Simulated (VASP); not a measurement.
# Band-edge properties of CaC2 (I4/mmm), part 4 of 11

Wanted: where the band edges of CaC2 lie, how heavy the carriers are and how strain moves the gap. The start is a computed cell from the Materials Project.

VASP 6.6.1, plane waves and PAW; the level of theory is named at each step.

So far, least gap on mesh and path (eV): step 3 (bands on a dense mesh, PBEsol) 1.14; step 5 (bands with spin-orbit coupling, PBEsol, spin-orbit coupling) 1.17.

### Step 7. Dielectric tensor, Born charges and zone-centre modes

This step: PBEsol; plane waves and PAW (Ca_sv, C) (VASP 6.6.1).

Perturbation theory gives the screening, the Born charges and the zone-centre modes; it wants a tight threshold.

File INCAR:

```
SYSTEM = CaC2
PREC = Accurate
ENCUT = 520
EDIFF = 1E-08
NELM = 100
ISMEAR = 0
SIGMA = 0.02
LREAL = .FALSE.
ALGO = Normal
GGA = PS
NBANDS = 15
LORBIT = 11
LWAVE = .FALSE.
LCHARG = .FALSE.
KPAR = 4
IBRION = 8
LEPSILON = .TRUE.
```

File POSCAR:

```
CaC2
1.0
   -1.9342990000      1.9342990000      3.2021110000
    1.9342990000     -1.9342990000      3.2021110000
    1.9342990000      1.9342990000     -3.2021110000
Ca C
1 2
Direct
    0.0000000000      0.0000000000      0.0000000000
    0.5986632771      0.5986632771      0.0000000000
    0.4013367229      0.4013367229      0.0000000000
```

File KPOINTS:

```
Automatic mesh
0
Gamma
14 14 14
0 0 0
```

The projector-augmented-wave data sets are Ca_sv and C (PBE family, release 64).

Command:

```console
> mpirun -np 4 vasp_std
```

The program printed:

```text
[... set-up lines as in an earlier step ...]
 entering main loop
       N       E                     dE             d eps       ncg     rms          rms(c)
DAV:   1     0.116839976187E+03    0.11684E+03   -0.89440E+03  7320   0.114E+03
DAV:   2    -0.173639211073E+02   -0.13420E+03   -0.12890E+03  9063   0.280E+02
DAV:   3    -0.233163649966E+02   -0.59524E+01   -0.59274E+01 10049   0.583E+01
DAV:   4    -0.235697905787E+02   -0.25343E+00   -0.25334E+00 11824   0.102E+01
DAV:   5    -0.235713378749E+02   -0.15473E-02   -0.15472E-02  9925   0.854E-01    0.873E+00
DAV:   6    -0.213512446076E+02    0.22201E+01   -0.48488E+00  8790   0.120E+01    0.424E+00
DAV:   7    -0.211655504149E+02    0.18569E+00   -0.13687E+00 10975   0.620E+00    0.169E+00
DAV:   8    -0.211664503616E+02   -0.89995E-03   -0.21467E-01  9056   0.297E+00    0.451E-01
DAV:   9    -0.211591226709E+02    0.73277E-02   -0.33788E-02  9200   0.112E+00    0.128E-01
DAV:  10    -0.211596083834E+02   -0.48571E-03   -0.35294E-03 11481   0.373E-01    0.671E-02
DAV:  11    -0.211597025357E+02   -0.94152E-04   -0.14520E-04 10191   0.835E-02    0.502E-02
DAV:  12    -0.211596433308E+02    0.59205E-04   -0.24593E-04  9245   0.109E-01    0.793E-03
DAV:  13    -0.211596452891E+02   -0.19582E-05   -0.19659E-05 10575   0.311E-02    0.474E-03
DAV:  14    -0.211596450539E+02    0.23519E-06   -0.61456E-07  9569   0.662E-03    0.280E-03
DAV:  15    -0.211596447136E+02    0.34029E-06   -0.26139E-07  9161   0.377E-03    0.518E-04
DAV:  16    -0.211596446881E+02    0.25494E-07   -0.40677E-08  9218   0.117E-03    0.217E-04
DAV:  17    -0.211596446794E+02    0.86930E-08   -0.14829E-09  4906   0.299E-04
   1 F= -.21159645E+02 E0= -.21159645E+02  d E =-.119102E-46
 Linear response reoptimize wavefunctions to high precision
DAV:   1    -0.211596446640E+02    0.15427E-07   -0.67018E-10  5242   0.210E-04
DAV:   2    -0.211596446640E+02   -0.29104E-10   -0.29108E-10  4619   0.112E-04
 Linear response G [H, r] |phi>, progress :
  Direction:   1
       N       E                     dE             d eps       ncg     rms
RMM:   1    -0.619112985620E+02   -0.61911E+02    0.58329E+02 13629   0.146E+02
RMM:   2    -0.604061155493E+02    0.15052E+01   -0.10021E+01 12885   0.255E+01
RMM:   3    -0.610874754252E+02   -0.68136E+00   -0.47204E+00 16951   0.863E+00
RMM:   4    -0.612334181415E+02   -0.14594E+00   -0.11332E+00 18564   0.345E+00
RMM:   5    -0.612720594845E+02   -0.38641E-01   -0.24312E-01 18300   0.149E+00
RMM:   6    -0.612792441440E+02   -0.71847E-02   -0.59257E-02 18781   0.703E-01
RMM:   7    -0.612809796854E+02   -0.17355E-02   -0.20454E-02 18719   0.337E-01
RMM:   8    -0.612813574201E+02   -0.37773E-03   -0.92044E-03 18957   0.162E-01
RMM:   9    -0.612814457948E+02   -0.88375E-04   -0.36019E-03 18862   0.802E-02
RMM:  10    -0.612814890955E+02   -0.43301E-04   -0.23380E-03 19092   0.416E-02
RMM:  11    -0.612814812638E+02    0.78317E-05   -0.13005E-03 18672   0.211E-02
RMM:  12    -0.612814445828E+02    0.36681E-04   -0.72162E-04 18376   0.114E-02
RMM:  13    -0.612814407749E+02    0.38080E-05   -0.37768E-04 17920   0.625E-03
RMM:  14    -0.612814427423E+02   -0.19675E-05   -0.38482E-04 17801   0.369E-03
RMM:  15    -0.612814450441E+02   -0.23017E-05   -0.33478E-04 16938   0.230E-03
RMM:  16    -0.612814452181E+02   -0.17403E-06   -0.28133E-04 16050   0.155E-03
RMM:  17    -0.612814449485E+02    0.26958E-06   -0.23882E-04 14681   0.113E-03
RMM:  18    -0.612814450371E+02   -0.88554E-07   -0.21309E-04 13438   0.891E-04
RMM:  19    -0.612814452854E+02   -0.24836E-06   -0.20661E-04 12489   0.767E-04
RMM:  20    -0.612814455225E+02   -0.23706E-06   -0.20366E-04 11777   0.693E-04
RMM:  21    -0.612814440662E+02    0.14563E-05   -0.19833E-04 11143   0.649E-04
RMM:  22    -0.612814457700E+02   -0.17038E-05   -0.20635E-04 10618   0.623E-04
RMM:  23    -0.612814448883E+02    0.88168E-06   -0.19735E-04 10285   0.607E-04
RMM:  24    -0.612814443640E+02    0.52432E-06   -0.20612E-04 10002   0.597E-04
 Linear response G [H, r] |phi>, progress :
  Direction:   2
       N       E                     dE             d eps       ncg     rms
RMM:   1    -0.634044846756E+02   -0.63404E+02    0.57213E+02 13589   0.146E+02
RMM:   2    -0.616685336803E+02    0.17360E+01   -0.10359E+01 12812   0.255E+01
RMM:   3    -0.623687508748E+02   -0.70022E+00   -0.48029E+00 16596   0.838E+00
RMM:   4    -0.625203913913E+02   -0.15164E+00   -0.11851E+00 18338   0.335E+00
RMM:   5    -0.625591589181E+02   -0.38768E-01   -0.25046E-01 17998   0.144E+00
RMM:   6    -0.625665781836E+02   -0.74193E-02   -0.55861E-02 18470   0.676E-01
RMM:   7    -0.625683308289E+02   -0.17526E-02   -0.13263E-02 18490   0.325E-01
RMM:   8    -0.625687019221E+02   -0.37109E-03   -0.79569E-03 18616   0.160E-01
RMM:   9    -0.625687945155E+02   -0.92593E-04   -0.29974E-03 18470   0.806E-02
RMM:  10    -0.625687961120E+02   -0.15966E-05   -0.16862E-03 18579   0.422E-02
RMM:  11    -0.625688043642E+02   -0.82522E-05   -0.55315E-04 18013   0.213E-02
RMM:  12    -0.625688049852E+02   -0.62094E-06   -0.25888E-04 17726   0.119E-02
RMM:  13    -0.625688159365E+02   -0.10951E-04   -0.10403E-04 17378   0.668E-03
RMM:  14    -0.625688118129E+02    0.41236E-05    0.11153E-04 17134   0.398E-03
RMM:  15    -0.625688132422E+02   -0.14293E-05    0.59433E-05 16416   0.249E-03
RMM:  16    -0.625688121241E+02    0.11182E-05    0.12890E-04 15626   0.171E-03
RMM:  17    -0.625688130710E+02   -0.94693E-06    0.16428E-04 14384   0.126E-03
RMM:  18    -0.625688139794E+02   -0.90843E-06    0.12858E-04 13443   0.102E-03
RMM:  19    -0.625688127509E+02    0.12285E-05    0.15413E-04 12568   0.883E-04
RMM:  20    -0.625688127835E+02   -0.32635E-07    0.18295E-04 11944   0.800E-04
RMM:  21    -0.625688154566E+02   -0.26731E-05    0.11992E-04 11267   0.752E-04
RMM:  22    -0.625688126944E+02    0.27622E-05    0.16056E-04 10790   0.724E-04
RMM:  23    -0.625688143810E+02   -0.16867E-05    0.15448E-04 10410   0.707E-04
RMM:  24    -0.625688133373E+02    0.10437E-05    0.15464E-04 10088   0.697E-04
 Linear response G [H, r] |phi>, progress :
  Direction:   3
       N       E                     dE             d eps       ncg     rms
RMM:   1    -0.664240576399E+02   -0.66424E+02    0.57007E+02 13439   0.148E+02
RMM:   2    -0.620940449986E+02    0.43300E+01   -0.17545E+01 12865   0.271E+01
RMM:   3    -0.630621032990E+02   -0.96806E+00   -0.58615E+00 16590   0.867E+00
RMM:   4    -0.632511476257E+02   -0.18904E+00   -0.10410E+00 17828   0.308E+00
RMM:   5    -0.632865154034E+02   -0.35368E-01   -0.24441E-01 17853   0.134E+00
RMM:   6    -0.632927558989E+02   -0.62405E-02   -0.51227E-02 18086   0.614E-01
[...]
RMM:  23    -0.414192374298E+00   -0.22803E-06   -0.93351E-07 29928   0.925E-04    0.103E-05
RMM:  24    -0.414192571710E+00   -0.19741E-06   -0.74639E-07 30013   0.822E-04    0.724E-06
RMM:  25    -0.414192722985E+00   -0.15127E-06   -0.64560E-07 30674   0.728E-04    0.107E-05
RMM:  26    -0.414192893264E+00   -0.17028E-06   -0.57905E-07 29929   0.657E-04    0.189E-05
RMM:  27    -0.414192780934E+00    0.11233E-06   -0.43713E-07 27291   0.586E-04    0.583E-06
RMM:  28    -0.414192849060E+00   -0.68126E-07   -0.42059E-07 29292   0.516E-04    0.326E-06
RMM:  29    -0.414192879258E+00   -0.30198E-07   -0.29763E-07 31878   0.459E-04    0.452E-06
RMM:  30    -0.414192932888E+00   -0.53630E-07   -0.27962E-07 28874   0.417E-04    0.281E-06
RMM:  31    -0.414192974678E+00   -0.41790E-07   -0.20305E-07 30252   0.375E-04    0.345E-06
RMM:  32    -0.414192992022E+00   -0.17343E-07   -0.20004E-07 31428   0.337E-04    0.558E-06
RMM:  33    -0.414192994242E+00   -0.22205E-08   -0.14866E-07 26575   0.304E-04    0.900E-06
RMM:  34    -0.414192998601E+00   -0.43587E-08   -0.14467E-07 23572   0.276E-04    0.119E-05
RMM:  35    -0.414193003932E+00   -0.53313E-08   -0.10676E-07 21858   0.251E-04    0.143E-05
RMM:  36    -0.414193009413E+00   -0.54810E-08   -0.11402E-07 21393   0.229E-04    0.164E-05
RMM:  37    -0.414193018241E+00   -0.88276E-08   -0.73077E-08 24741   0.210E-04    0.177E-05
 first order change of Fermi-energy  -0.92049E-04
 force on displaced ion       1 direction 1 :  -2.622   0.000   0.000
 Born effective charge ion    1 direction 1 :   2.363   0.000   0.000
 Linear response progress:
  Degree of freedom:   2/  4
       N       E                     dE             d eps       ncg     rms          rms(c)
RMM:   1    -0.447822046113E+00   -0.44782E+00    0.10695E+00  8652   0.114E+01
RMM:   2    -0.403275061188E+00    0.44547E-01   -0.85910E-02 11442   0.216E+00    0.215E-01
RMM:   3    -0.404470362755E+00   -0.11953E-02   -0.24626E-02 14343   0.699E-01    0.149E-01
RMM:   4    -0.405212571456E+00   -0.74221E-03   -0.46500E-03 16408   0.262E-01    0.973E-02
RMM:   5    -0.404945080212E+00    0.26749E-03   -0.37884E-04 14917   0.118E-01    0.155E-02
RMM:   6    -0.405004782822E+00   -0.59703E-04   -0.97068E-05 16630   0.414E-02    0.795E-03
RMM:   7    -0.404999918972E+00    0.48638E-05   -0.24637E-05 16845   0.186E-02    0.327E-03
RMM:   8    -0.405000720574E+00   -0.80160E-06   -0.15113E-05 17233   0.104E-02    0.906E-04
RMM:   9    -0.405000720661E+00   -0.86262E-10   -0.12144E-05 18161   0.647E-03    0.592E-04
RMM:  10    -0.405002185372E+00   -0.14647E-05   -0.11032E-05 18132   0.460E-03    0.485E-04
RMM:  11    -0.405002617878E+00   -0.43251E-06   -0.91759E-06 18258   0.364E-03    0.160E-04
RMM:  12    -0.405003231462E+00   -0.61358E-06   -0.74310E-06 18230   0.305E-03    0.734E-05
RMM:  13    -0.405003623390E+00   -0.39193E-06   -0.60412E-06 18809   0.258E-03    0.307E-05
RMM:  14    -0.405004013430E+00   -0.39004E-06   -0.49548E-06 18579   0.228E-03    0.342E-05
RMM:  15    -0.405004021708E+00   -0.82786E-08   -0.40801E-06 17970   0.205E-03    0.796E-05
RMM:  16    -0.405004272066E+00   -0.25036E-06   -0.34118E-06 16881   0.186E-03    0.100E-04
RMM:  17    -0.405004647069E+00   -0.37500E-06   -0.28561E-06 16344   0.171E-03    0.899E-05
RMM:  18    -0.405004989509E+00   -0.34244E-06   -0.23417E-06 16188   0.156E-03    0.800E-05
RMM:  19    -0.405005301608E+00   -0.31210E-06   -0.20187E-06 16360   0.143E-03    0.706E-05
RMM:  20    -0.405005395959E+00   -0.94351E-07   -0.16518E-06 18230   0.130E-03    0.855E-05
RMM:  21    -0.405005413267E+00   -0.17308E-07   -0.14240E-06 16462   0.119E-03    0.110E-04
RMM:  22    -0.405005585136E+00   -0.17187E-06   -0.11575E-06 15847   0.111E-03    0.111E-04
RMM:  23    -0.405005397208E+00    0.18793E-06   -0.10176E-06 16920   0.104E-03    0.157E-04
RMM:  24    -0.405005381941E+00    0.15267E-07   -0.84688E-07 16453   0.935E-04    0.180E-04
RMM:  25    -0.405005447255E+00   -0.65314E-07   -0.72853E-07 15500   0.855E-04    0.191E-04
RMM:  26    -0.405005538908E+00   -0.91654E-07   -0.59602E-07 15190   0.789E-04    0.197E-04
RMM:  27    -0.405005566779E+00   -0.27870E-07   -0.50644E-07 15748   0.717E-04    0.210E-04
 first order change of Fermi-energy   0.20433E-04
 force on displaced ion       1 direction 3 :  -0.000  -0.000  -4.812
 Born effective charge ion    1 direction 3 :   0.000   0.000   2.031
 Linear response progress:
  Degree of freedom:   3/  4
       N       E                     dE             d eps       ncg     rms          rms(c)
RMM:   1    -0.114995241357E+00   -0.11500E+00    0.17098E-02 48379   0.152E+00
RMM:   2    -0.114121936717E+00    0.87330E-03   -0.45032E-03 44169   0.363E-01    0.213E-01
RMM:   3    -0.114268416341E+00   -0.14648E-03   -0.92346E-04 42363   0.155E-01    0.108E-01
RMM:   4    -0.114984119541E+00   -0.71570E-03   -0.54375E-04 43887   0.118E-01    0.234E-02
RMM:   5    -0.114852559491E+00    0.13156E-03   -0.67165E-05 49232   0.360E-02    0.259E-03
RMM:   6    -0.114872072633E+00   -0.19513E-04   -0.12731E-05 51368   0.131E-02    0.138E-03
RMM:   7    -0.114860168615E+00    0.11904E-04   -0.23881E-06 55543   0.539E-03    0.389E-04
RMM:   8    -0.114865804445E+00   -0.56358E-05   -0.36998E-07 56658   0.234E-03    0.183E-04
RMM:   9    -0.114865298525E+00    0.50592E-06    0.87712E-08 57410   0.104E-03    0.366E-05
RMM:  10    -0.114865460237E+00   -0.16171E-06   -0.14050E-06 59579   0.495E-04    0.251E-05
RMM:  11    -0.114865223809E+00    0.23643E-06   -0.66150E-08 59514   0.234E-04    0.596E-06
RMM:  12    -0.114865239026E+00   -0.15217E-07   -0.43361E-07 59848   0.122E-04    0.445E-06
RMM:  13    -0.114865224993E+00    0.14033E-07   -0.57121E-08 60591   0.659E-05    0.178E-06
RMM:  14    -0.114865204946E+00    0.20047E-07   -0.69130E-08 59224   0.423E-05    0.908E-07
RMM:  15    -0.114865213152E+00   -0.82061E-08   -0.35540E-08 58024   0.305E-05    0.511E-07
 first order change of Fermi-energy  -0.17384E-04
 force on displaced ion       2 direction 1 :  -2.599  -0.000   0.000
 Born effective charge ion    2 direction 1 :  -1.183   0.000   0.000
 Linear response progress:
  Degree of freedom:   4/  4
       N       E                     dE             d eps       ncg     rms          rms(c)
RMM:   1    -0.142944392952E+00   -0.14294E+00    0.92224E-02 17157   0.184E+00
RMM:   2    -0.140602576802E+00    0.23418E-02   -0.90514E-03 14697   0.485E-01    0.402E-01
RMM:   3    -0.137666645538E+00    0.29359E-02   -0.10741E-02 13432   0.441E-01    0.182E-01
RMM:   4    -0.138157381242E+00   -0.49074E-03   -0.18205E-03 15158   0.192E-01    0.879E-02
RMM:   5    -0.138455070512E+00   -0.29769E-03   -0.27227E-04 14877   0.691E-02    0.432E-02
RMM:   6    -0.138718345125E+00   -0.26327E-03   -0.54954E-05 15016   0.358E-02    0.455E-03
RMM:   7    -0.138711465753E+00    0.68794E-05   -0.18112E-05 16363   0.177E-02    0.326E-03
RMM:   8    -0.138714738299E+00   -0.32725E-05   -0.13062E-05 17844   0.855E-03    0.808E-04
RMM:   9    -0.138716662530E+00   -0.19242E-05   -0.83645E-06 19200   0.399E-03    0.685E-04
RMM:  10    -0.138716670159E+00   -0.76290E-08   -0.62909E-06 17483   0.219E-03    0.131E-04
RMM:  11    -0.138717193436E+00   -0.52328E-06   -0.19580E-06 19065   0.108E-03    0.901E-05
RMM:  12    -0.138717149848E+00    0.43587E-07   -0.10121E-06 19027   0.530E-04    0.433E-05
RMM:  13    -0.138717297350E+00   -0.14750E-06   -0.59013E-07 19257   0.285E-04    0.187E-05
RMM:  14    -0.138717213182E+00    0.84169E-07   -0.37695E-07 19120   0.151E-04    0.117E-05
RMM:  15    -0.138717232767E+00   -0.19586E-07   -0.17019E-07 19651   0.879E-05    0.513E-06
RMM:  16    -0.138717236496E+00   -0.37286E-08   -0.14873E-07 19315   0.554E-05    0.430E-06
RMM:  17    -0.138717251547E+00   -0.15051E-07   -0.62380E-08 18712   0.399E-05    0.945E-07
RMM:  18    -0.138717250379E+00    0.11684E-08   -0.60131E-08 18906   0.306E-05    0.940E-07
 first order change of Fermi-energy  -0.17613E+01
 force on displaced ion       2 direction 3 :  -0.000  -0.000 -76.928
 Born effective charge ion    2 direction 3 :   0.000   0.000  -1.017
 Born effective charges drift removed
 Linear response finished
```

Run time: 29 min. Hardware: 4 MPI ranks of AMD EPYC 7R43, shared host; peak memory 4.8 GiB; 1.9 h of CPU time.

(Continued in part 5 of 11.)

[Lines on the potential files, build, host, timing and source positions are cut from VASP's logs without a mark.]

[Logs are printed without paths, hosts, clocks, repeated set-up lines and the standing remarks that a program may print on its own settings, such as how far it seeks lower states.]

[Hosts, paths, dates, database ids (printed as entryN), source tags and the programs' standing remarks are cut or masked in the printed files.]

[In band tables of VASP the shares of atoms and orbitals are scaled to a sum of 1 inside the atoms' spheres.]

[Gaps and slopes under strain along one axis are those of the sampled path and mesh points; where strain splits equal valleys, another of them can be the edge.]
